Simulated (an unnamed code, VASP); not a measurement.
## H15C19 (amorphous poly(p-phenylene) at 300 K): VASP beside the unnamed code

Aim: how closely do two programs agree when they are given the same cell, functional and k mesh? Of the first pair: The structure shown is the start of the unnamed-code relaxation below; VASP solves that cell, so the two are compared at the walk's first step.

Program: the unnamed code. Level of theory: plane waves, with VASP 6.6.1 beside it; PBE with D3(BJ). Results are calculated unless marked as measured.

## 1. Set-up

The cell holds 136 atoms: 76 C and 60 H. Cell: a = 11.688 Å, b = 10.435 Å, c = 11.186 Å, α = 90.9°, β = 91.1°, γ = 91.3°. As first built, before any earlier steps moved the atoms or strained the cell (in the runner's words): 2 poly(p-phenylene) chains of 6 units placed at random, at 1.2 g/cm^3; overlaps pushed apart, then 20 ps at 800 K with MMFF94 bonds, angles, torsions, charges and radii (Halgren, J. Comput. Chem. 17, 490 (1996)) in harmonic and 12-6 forms; charges of ions scaled by 0.8. Snapshot after 30 ps at 300 K and fixed volume.

## 2. The unnamed code: relaxation, PBE with D3(BJ)

The unnamed code runs on its default PAW (the set named soft_2) files.

The two programs are compared at the cell with which this relaxation starts, whose forces are those of its first step.

Contents of input.yaml:

```yaml
crystal:
  lattice:
    - [11.68646, -0.12148, -0.10877]
    - [-0.12269, 10.43371, -0.08235]
    - [-0.10986, -0.08235, 11.1851]
  atoms:
    - { symbol: C, position: [0.42116, 0.7841, 0.82252] }
    - { symbol: C, position: [0.3432, 0.89412, 0.84713] }
    - { symbol: C, position: [0.28603, 0.9047, 0.95612] }
    - { symbol: C, position: [0.21299, 0.00579, 0.97946] }
    - { symbol: C, position: [0.19394, 0.10143, 0.89438] }
    - { symbol: C, position: [0.2516, 0.09076, 0.78545] }
    - { symbol: C, position: [0.3244, 0.98931, 0.76243] }
    - { symbol: C, position: [0.10889, 0.20204, 0.9156] }
    - { symbol: C, position: [0.08193, 0.24268, 0.03205] }
    - { symbol: C, position: [0.98838, 0.32039, 0.05273] }
    - { symbol: C, position: [0.91562, 0.35971, 0.95844] }
    - { symbol: C, position: [0.95081, 0.33139, 0.84166] }
    - { symbol: C, position: [0.0453, 0.25479, 0.82074] }
    - { symbol: C, position: [0.8014, 0.4137, 0.98209] }
    - { symbol: C, position: [0.73509, 0.47648, 0.89509] }
    - { symbol: C, position: [0.62184, 0.51146, 0.91701] }
    - { symbol: C, position: [0.57134, 0.48953, 0.02843] }
    - { symbol: C, position: [0.63893, 0.43169, 0.11685] }
    - { symbol: C, position: [0.75002, 0.39242, 0.093] }
    - { symbol: C, position: [0.45181, 0.52591, 0.05491] }
    - { symbol: C, position: [0.4295, 0.60042, 0.15699] }
    - { symbol: C, position: [0.31829, 0.64042, 0.18033] }
    - { symbol: C, position: [0.22393, 0.60613, 0.10446] }
    - { symbol: C, position: [0.24588, 0.5254, 0.00583] }
    - { symbol: C, position: [0.35753, 0.48716, 0.98103] }
    - { symbol: C, position: [0.10889, 0.66129, 0.12303] }
    - { symbol: C, position: [0.02846, 0.66899, 0.02775] }
    - { symbol: C, position: [0.92461, 0.73136, 0.04095] }
    - { symbol: C, position: [0.89762, 0.79355, 0.14872] }
    - { symbol: C, position: [0.97575, 0.7824, 0.24565] }
[... 100 atom lines left out ...]
    - { symbol: H, position: [0.91145, 0.28392, 0.34027] }
    - { symbol: H, position: [0.73957, 0.20984, 0.66945] }
    - { symbol: H, position: [0.62353, 0.40325, 0.64218] }
    - { symbol: H, position: [0.86116, 0.0296, 0.47724] }
    - { symbol: H, position: [0.91159, 0.08885, 0.61764] }
    - { symbol: H, position: [0.9897, 0.12539, 0.4861] }
kpoints:
  mp_grid: { grid: [1, 1, 1] }
hamiltonian:
  xc: pbe
  dispersion: d3bj
scf:
  occupations: { method: fixed }
output:
  forces: true
  eigenvalues: true
  stress: true
relax:
  f_tol: 0.05
  max_steps: 70
```

Run with:

```sh
$ dft run input.yaml --threads 4 --pin off --max-ram 8192MiB --backend cpu --events-out ev --progress --plain --runs-dir out
```

Numbers of over 12 decimals in the logs are rounded to 6 here.

Log:

```text
Warning: output.stress: scf.convergence.dr2_threshold = 1e-7 eV (the SCF's general default) is looser than the 1.08e-8 eV advised for a printed stress (1e-10 eV for each atom of the cell: 136, of which 108 are counted). What an SCF threshold leaves in a stress goes as its square root, and in the free energy as the threshold itself, and one threshold admits the most on a small cell: [figures from the program's tests c [...]
Engine: dft, x86_64-unknown-linux-gnu
Pseudopotentials: kind: paw
Pseudopotential: C, paw, valence charge 4, recommended cutoff 420 eV (normal), C.paw
Pseudopotential: H, paw, valence charge 1, recommended cutoff 420 eV (normal), H.paw
Functional definition: PBE
  parameter kappa = 0.804
  parameter beta = 0.066725
  exchange = pbe_x(kappa = kappa, mu = beta*pi^2/3)
  correlation = pbe_c(beta = beta)
Crystal: 136 atoms, lattice volume = 1363.461 Å³
Basis set: ecut = 420 eV, 26681 PW (Γ), exchange–correlation on 160×144×150 points (8 copies of the dense FFT grid, shifted against one another)
Bands: 318, of which v1, the nominal top of the filled ones, is band 182 counted from 1 (181 counted from 0)
Symmetry: 1 space group operations
Space group: P1 (ITA 1), of the structure as read, at distance tolerance 1.1e-4 Å
k-points: 1
Non-local potential: C, projectors of the file, l = 0: 2, l = 1: 2, l = 2: 1
Non-local potential: H, projectors of the file, l = 0: 2, l = 1: 1
PAW form: soft (Blöchl's): semilocal exchange-correlation on the pseudo side does not see the compensation charge
PAW one-centre angular grid: C, 110 points (default); XC on 64 Gauss nodes
PAW one-centre angular grid: H, 110 points (default); XC on 64 Gauss nodes
Initial density: superposition of atomic densities (neutral atoms: chi_scale 0, normalization atom), corrected by the library's trained network
Initial wavefunctions: pseudopotential atomic-orbital guess
Functional: x = pbe(κ = 0.804, μ = 0.219515), c = pbe(β = 0.066725)
SCF iter   1: F=—  HF=-20036.014563 eV  |F-HF|=—  |Δ(HF+E_count)|=         —  Δρ=3.19e-3  dr2=1.90e-1  ethr=1.77e-3  ⟨swp⟩=4.0  Hψ=1092  notcnv=0  defer=132
preconditioner: auto → Resta (q_TF=auto, 2.189 Å⁻¹)  ε∞=2.6  [insulator: Δε(μ)=2.736 eV  Ē_g=15.056 eV  n_scr=246 (ndim 8)  ℏωp=19.2 eV  f_vac=0.158  ε∞_Penn≈2.6]
SCF iter   2: F=—  HF=-20036.004943 eV  |F-HF|=—  |Δ(HF+E_count)|=   9.62e-3  Δρ=1.56e-3  dr2=3.44e-2  ethr=5.21e-5  ⟨swp⟩=3.0  Hψ=550  notcnv=0  defer=134
SCF iter   3: F=—  HF=-20036.014419 eV  |F-HF|=—  |Δ(HF+E_count)|=   9.48e-3  Δρ=5.91e-4  dr2=6.01e-3  ethr=9.46e-6  ⟨swp⟩=3.0  Hψ=309  notcnv=0  defer=134
SCF iter   4: F=—  HF=-20036.015816 eV  |F-HF|=—  |Δ(HF+E_count)|=   1.40e-3  Δρ=1.78e-4  dr2=7.43e-4  ethr=1.65e-6  ⟨swp⟩=2.0  Hψ=332  notcnv=0  defer=134
SCF iter   5: F=—  HF=-20036.016075 eV  |F-HF|=—  |Δ(HF+E_count)|=   2.59e-4  Δρ=7.13e-5  dr2=1.21e-4  ethr=2.04e-7  ⟨swp⟩=2.0  Hψ=332  notcnv=0  defer=134
SCF iter   6: F=-20036.016096 eV  HF=-20036.016093 eV  |F-HF|=2.35e-6  |Δ(HF+E_count)|=   1.83e-5  Δρ=2.79e-5  dr2=1.39e-5  ethr=1.72e-8  ⟨swp⟩=17.0  Hψ=2470  notcnv=0
SCF 1 converged in 6 iterations: F = -20036.016096 eV  dr2 = 1.39e-5
  greatest PAW one-centre occupation: 0.677 electrons in one spin orbital (limit 2), on the C atom at site 6 (counted from 0), in its partial waves of l = 0
relax step   1: F+E_penalty+E_count = -20036.01609563 eV  Δ(F+E_penalty+E_count) = +0.000e0 eV  max|allowed force component| = 3.584e-1 eV/Å  Δτ_max = 0.0000 Å  (6 SCF iters, dr2 threshold 6.25e-5 eV, accepted)
Initial density: handed on by an earlier stage of this run
Initial wavefunctions: those handed on with the density
iter 1 solved again at ethr=1.18e-4 eV; its pass at ethr=3.10e-3 eV (dr2=4.29e-1 eV) is discarded
SCF iter   1: F=—  HF=-20036.258503 eV  |F-HF|=—  |Δ(HF+E_count)|=         —  Δρ=8.12e-3  dr2=4.40e-1  ethr=1.18e-4  ⟨swp⟩=1.0  Hψ=952  notcnv=0  defer=132
[...]
- { symbol: C, position: [0.978777, 0.780935, 0.245019] }
    - { symbol: C, position: [0.080620, 0.715623, 0.232666] }
    - { symbol: C, position: [0.796314, 0.867463, 0.156468] }
    - { symbol: C, position: [0.692353, 0.823693, 0.103599] }
    - { symbol: C, position: [0.594750, 0.897320, 0.108869] }
    - { symbol: C, position: [0.596329, 0.018025, 0.165834] }
    - { symbol: C, position: [0.700073, 0.061857, 0.218179] }
    - { symbol: C, position: [0.798148, 0.988055, 0.213983] }
    - { symbol: C, position: [0.489911, 0.095975, 0.171527] }
    - { symbol: H, position: [0.433385, 0.778142, 0.728480] }
    - { symbol: H, position: [0.382515, 0.700126, 0.858815] }
    - { symbol: H, position: [0.502524, 0.806088, 0.868346] }
    - { symbol: H, position: [0.294689, 0.835600, 0.024672] }
    - { symbol: H, position: [0.163339, 0.010457, 0.064542] }
    - { symbol: H, position: [0.235124, 0.167172, 0.719056] }
    - { symbol: H, position: [0.363550, 0.989691, 0.678569] }
    - { symbol: H, position: [0.130026, 0.215185, 0.108520] }
    - { symbol: H, position: [0.966230, 0.351554, 0.144811] }
    - { symbol: H, position: [0.895741, 0.362236, 0.765859] }
    - { symbol: H, position: [0.060868, 0.230119, 0.729752] }
    - { symbol: H, position: [0.769613, 0.498704, 0.808866] }
    - { symbol: H, position: [0.571654, 0.559977, 0.847446] }
    - { symbol: H, position: [0.600668, 0.413768, 0.203962] }
    - { symbol: H, position: [0.793142, 0.339908, 0.160969] }
    - { symbol: H, position: [0.499746, 0.632808, 0.215865] }
    - { symbol: H, position: [0.306766, 0.704638, 0.256054] }
    - { symbol: H, position: [0.177624, 0.491084, 0.946969] }
    - { symbol: H, position: [0.372926, 0.424239, 0.904083] }
    - { symbol: H, position: [0.051392, 0.628229, 0.939591] }
    - { symbol: H, position: [0.869574, 0.734785, 0.964049] }
    - { symbol: H, position: [0.958556, 0.823302, 0.331701] }
    - { symbol: H, position: [0.136948, 0.706954, 0.310777] }
    - { symbol: H, position: [0.687839, 0.729787, 0.059467] }
[...]
- { symbol: C, position: [0.594291, 0.158643, 0.880400] }
    - { symbol: C, position: [0.679148, 0.062071, 0.839722] }
    - { symbol: C, position: [0.788860, 0.055504, 0.891259] }
    - { symbol: C, position: [0.867996, 0.968559, 0.849061] }
    - { symbol: C, position: [0.839898, 0.883228, 0.754210] }
    - { symbol: C, position: [0.729000, 0.888808, 0.703615] }
    - { symbol: C, position: [0.651014, 0.976530, 0.745398] }
    - { symbol: C, position: [0.921801, 0.789381, 0.708572] }
    - { symbol: C, position: [0.881570, 0.674049, 0.654507] }
    - { symbol: C, position: [0.956167, 0.584263, 0.610213] }
    - { symbol: C, position: [0.075289, 0.604670, 0.618671] }
    - { symbol: C, position: [0.116172, 0.719221, 0.673319] }
    - { symbol: C, position: [0.041108, 0.809942, 0.716846] }
    - { symbol: C, position: [0.150603, 0.503225, 0.574968] }
    - { symbol: C, position: [0.248410, 0.467382, 0.640002] }
[...]
- { symbol: C, position: [0.456188, 0.690677, 0.489820] }
    - { symbol: C, position: [0.698276, 0.455726, 0.473475] }
    - { symbol: C, position: [0.781709, 0.421516, 0.390825] }
    - { symbol: C, position: [0.845676, 0.311714, 0.405788] }
    - { symbol: C, position: [0.831396, 0.232717, 0.504881] }
    - { symbol: C, position: [0.749466, 0.267933, 0.588476] }
    - { symbol: C, position: [0.683813, 0.376479, 0.572784] }
    - { symbol: C, position: [0.901029, 0.114827, 0.521468] }
[...]
- { symbol: H, position: [0.368518, 0.691027, 0.521530] }
    - { symbol: H, position: [0.795864, 0.481749, 0.313572] }
    - { symbol: H, position: [0.909479, 0.286971, 0.339730] }
    - { symbol: H, position: [0.737995, 0.209477, 0.667464] }
    - { symbol: H, position: [0.622547, 0.402528, 0.640902] }
    - { symbol: H, position: [0.859431, 0.030900, 0.476746] }
    - { symbol: H, position: [0.910660, 0.091255, 0.616229] }
    - { symbol: H, position: [0.986476, 0.127180, 0.483538] }
```

It took 32 s on 4 threads of Intel Xeon Platinum 8559C (Emerald Rapids), shared host; peak memory 1.6 GiB.

In the SCF lines HF is the Harris–Foulkes energy and dr2 the Hartree energy of the density residual, in eV; the loop may stop once dr2 is under the threshold and the program's other checks hold. Hψ counts applications of the Hamiltonian.

## 3. VASP: single point, PBE with D3(BJ), start cell, pair 1

The same cell, functional and mesh now go to VASP, with its own data sets.

Lines of VASP's logs that name or quote its potential files are left out.

Contents of INCAR:

```
SYSTEM = H15C19
PREC = Accurate
ENCUT = 520
EDIFF = 1E-06
NELM = 120
ISMEAR = 0
SIGMA = 0.01
LREAL = Auto
ALGO = Normal
GGA = PE
IVDW = 12
NBANDS = 277
LORBIT = 11
LWAVE = .FALSE.
LCHARG = .FALSE.
ISIF = 2
LASPH = .TRUE.
GGA_COMPAT = .FALSE.
EFERMI = MIDGAP
```

Contents of POSCAR:

```
H15C19
1.0
   11.6864600000     -0.1214800000     -0.1087700000
   -0.1226900000     10.4337100000     -0.0823500000
   -0.1098600000     -0.0823500000     11.1851000000
C H
76 60
Direct
    0.4211595032      0.7841024014      0.8225210639
    0.3431976084      0.8941165697      0.8471323550
    0.2860264959      0.9047005422      0.9561213750
    0.2129912707      0.0057920536      0.9794587475
    0.1939425167      0.1014320376      0.8943816377
    0.2516009738      0.0907583517      0.7854503391
    0.3243958586      0.9893119235      0.7624298732
    0.1088932119      0.2020401221      0.9156004255
    0.0819320847      0.2426838136      0.0320512794
    0.9883832259      0.3203856642      0.0527299893
    0.9156174977      0.3597144740      0.9584370459
    0.9508116620      0.3313888344      0.8416562798
    0.0453025998      0.2547887252      0.8207445097
    0.8014017011      0.4137003146      0.9820865870
    0.7350894636      0.4764757209      0.8950919935
    0.6218387941      0.5114630182      0.9170107004
    0.5713435733      0.4895332317      0.0284269342
    0.6389275274      0.4316910543      0.1168470470
    0.7500186111      0.3924175264      0.0929982841
    0.4518097247      0.5259114470      0.0549080609
    0.4294981130      0.6004195676      0.1569910918
    0.3182899875      0.6404160813      0.1803254925
    0.2239294082      0.6061319560      0.1044578742
    0.2458829774      0.5253979629      0.0058301860
    0.3575287894      0.4871632743      0.9810288958
    0.1088909008      0.6612853504      0.1230298265
    0.0284625924      0.6689895400      0.0277500572
    0.9246109562      0.7313595770      0.0409470988
    0.8976199468      0.7935518834      0.1487231334
    0.9757514710      0.7824027970      0.2456538929
[... 100 atom lines left out ...]
    0.9114493117      0.2839204694      0.3402668901
    0.7395729926      0.2098364078      0.6694462618
    0.6235271312      0.4032534412      0.6421783414
    0.8611642216      0.0295978284      0.4772426007
    0.9115895321      0.0888468806      0.6176404443
    0.9896997677      0.1253877144      0.4860998401
```

Contents of KPOINTS:

```
Automatic mesh
0
Gamma
1 1 1
0 0 0
```

The projector-augmented-wave data sets are C and H (PBE family, release 64).

Run with:

```sh
$ export OMP_NUM_THREADS=3
$ mpirun -np 1 vasp_gam
```

Log:

```text
[banner, memory and clock lines left out]
running    1 mpi-ranks, on    1 nodes
[...]
Offloading initialized ...    1 GPUs detected
[...]
LDA part: xc-table for (Slater+PW92), standard interpolation
 POSCAR, INCAR and KPOINTS ok, starting setup
[...]
entering main loop
       N       E                     dE             d eps       ncg     rms          rms(c)
DAV:   1     0.244655293305E+04    0.24466E+04   -0.18852E+05   562   0.122E+03
DAV:   2    -0.686810121995E+03   -0.31334E+04   -0.29547E+04   711   0.284E+02
DAV:   3    -0.977407339093E+03   -0.29060E+03   -0.28728E+03   684   0.879E+01
DAV:   4    -0.985128203315E+03   -0.77209E+01   -0.76955E+01   700   0.162E+01
[...]
DAV:  15    -0.905977324395E+03    0.70972E-05   -0.48982E-05   660   0.173E-02    0.958E-03
DAV:  16    -0.905977322380E+03    0.20146E-05   -0.15138E-05   684   0.112E-02    0.527E-03
DAV:  17    -0.905977322779E+03   -0.39890E-06   -0.50239E-06   716   0.779E-03
   1 F= -.91633450E+03 E0= -.91633450E+03  d E =0.000000E+00
```

From OUTCAR (step 3):

```text
  FREE ENERGIE OF THE ION-ELECTRON SYSTEM (eV)
  ---------------------------------------------------
  free  energy   TOTEN  =      -916.3344952065 eV

  energy  without entropy=     -916.3344952065  energy(sigma->0) =     -916.33449521
```

The run ends at a pressure of -1.51 GPa, with forces up to 0.34 eV/Å.

(Continued in part 2 of 2.)

[Lines on the potential files, build, host, timing and source positions are cut from VASP's logs without a mark.]

[Logs are printed without paths, hosts, clocks, repeated set-up lines and the standing remarks that a program may print on its own settings, such as how far it seeks lower states.]

[Hosts, paths, dates, database ids (printed as entryN), source tags and the programs' standing remarks are cut or masked in the printed files.]

[VASP runs that did not converge can be left out without a line of their own.]

[The MMFF94 radii named for the starting cell were scaled by 0.96; in molecules described by MMFF94, hydrogen bound to N, O or S took a small fixed 12-6 site in their place.]
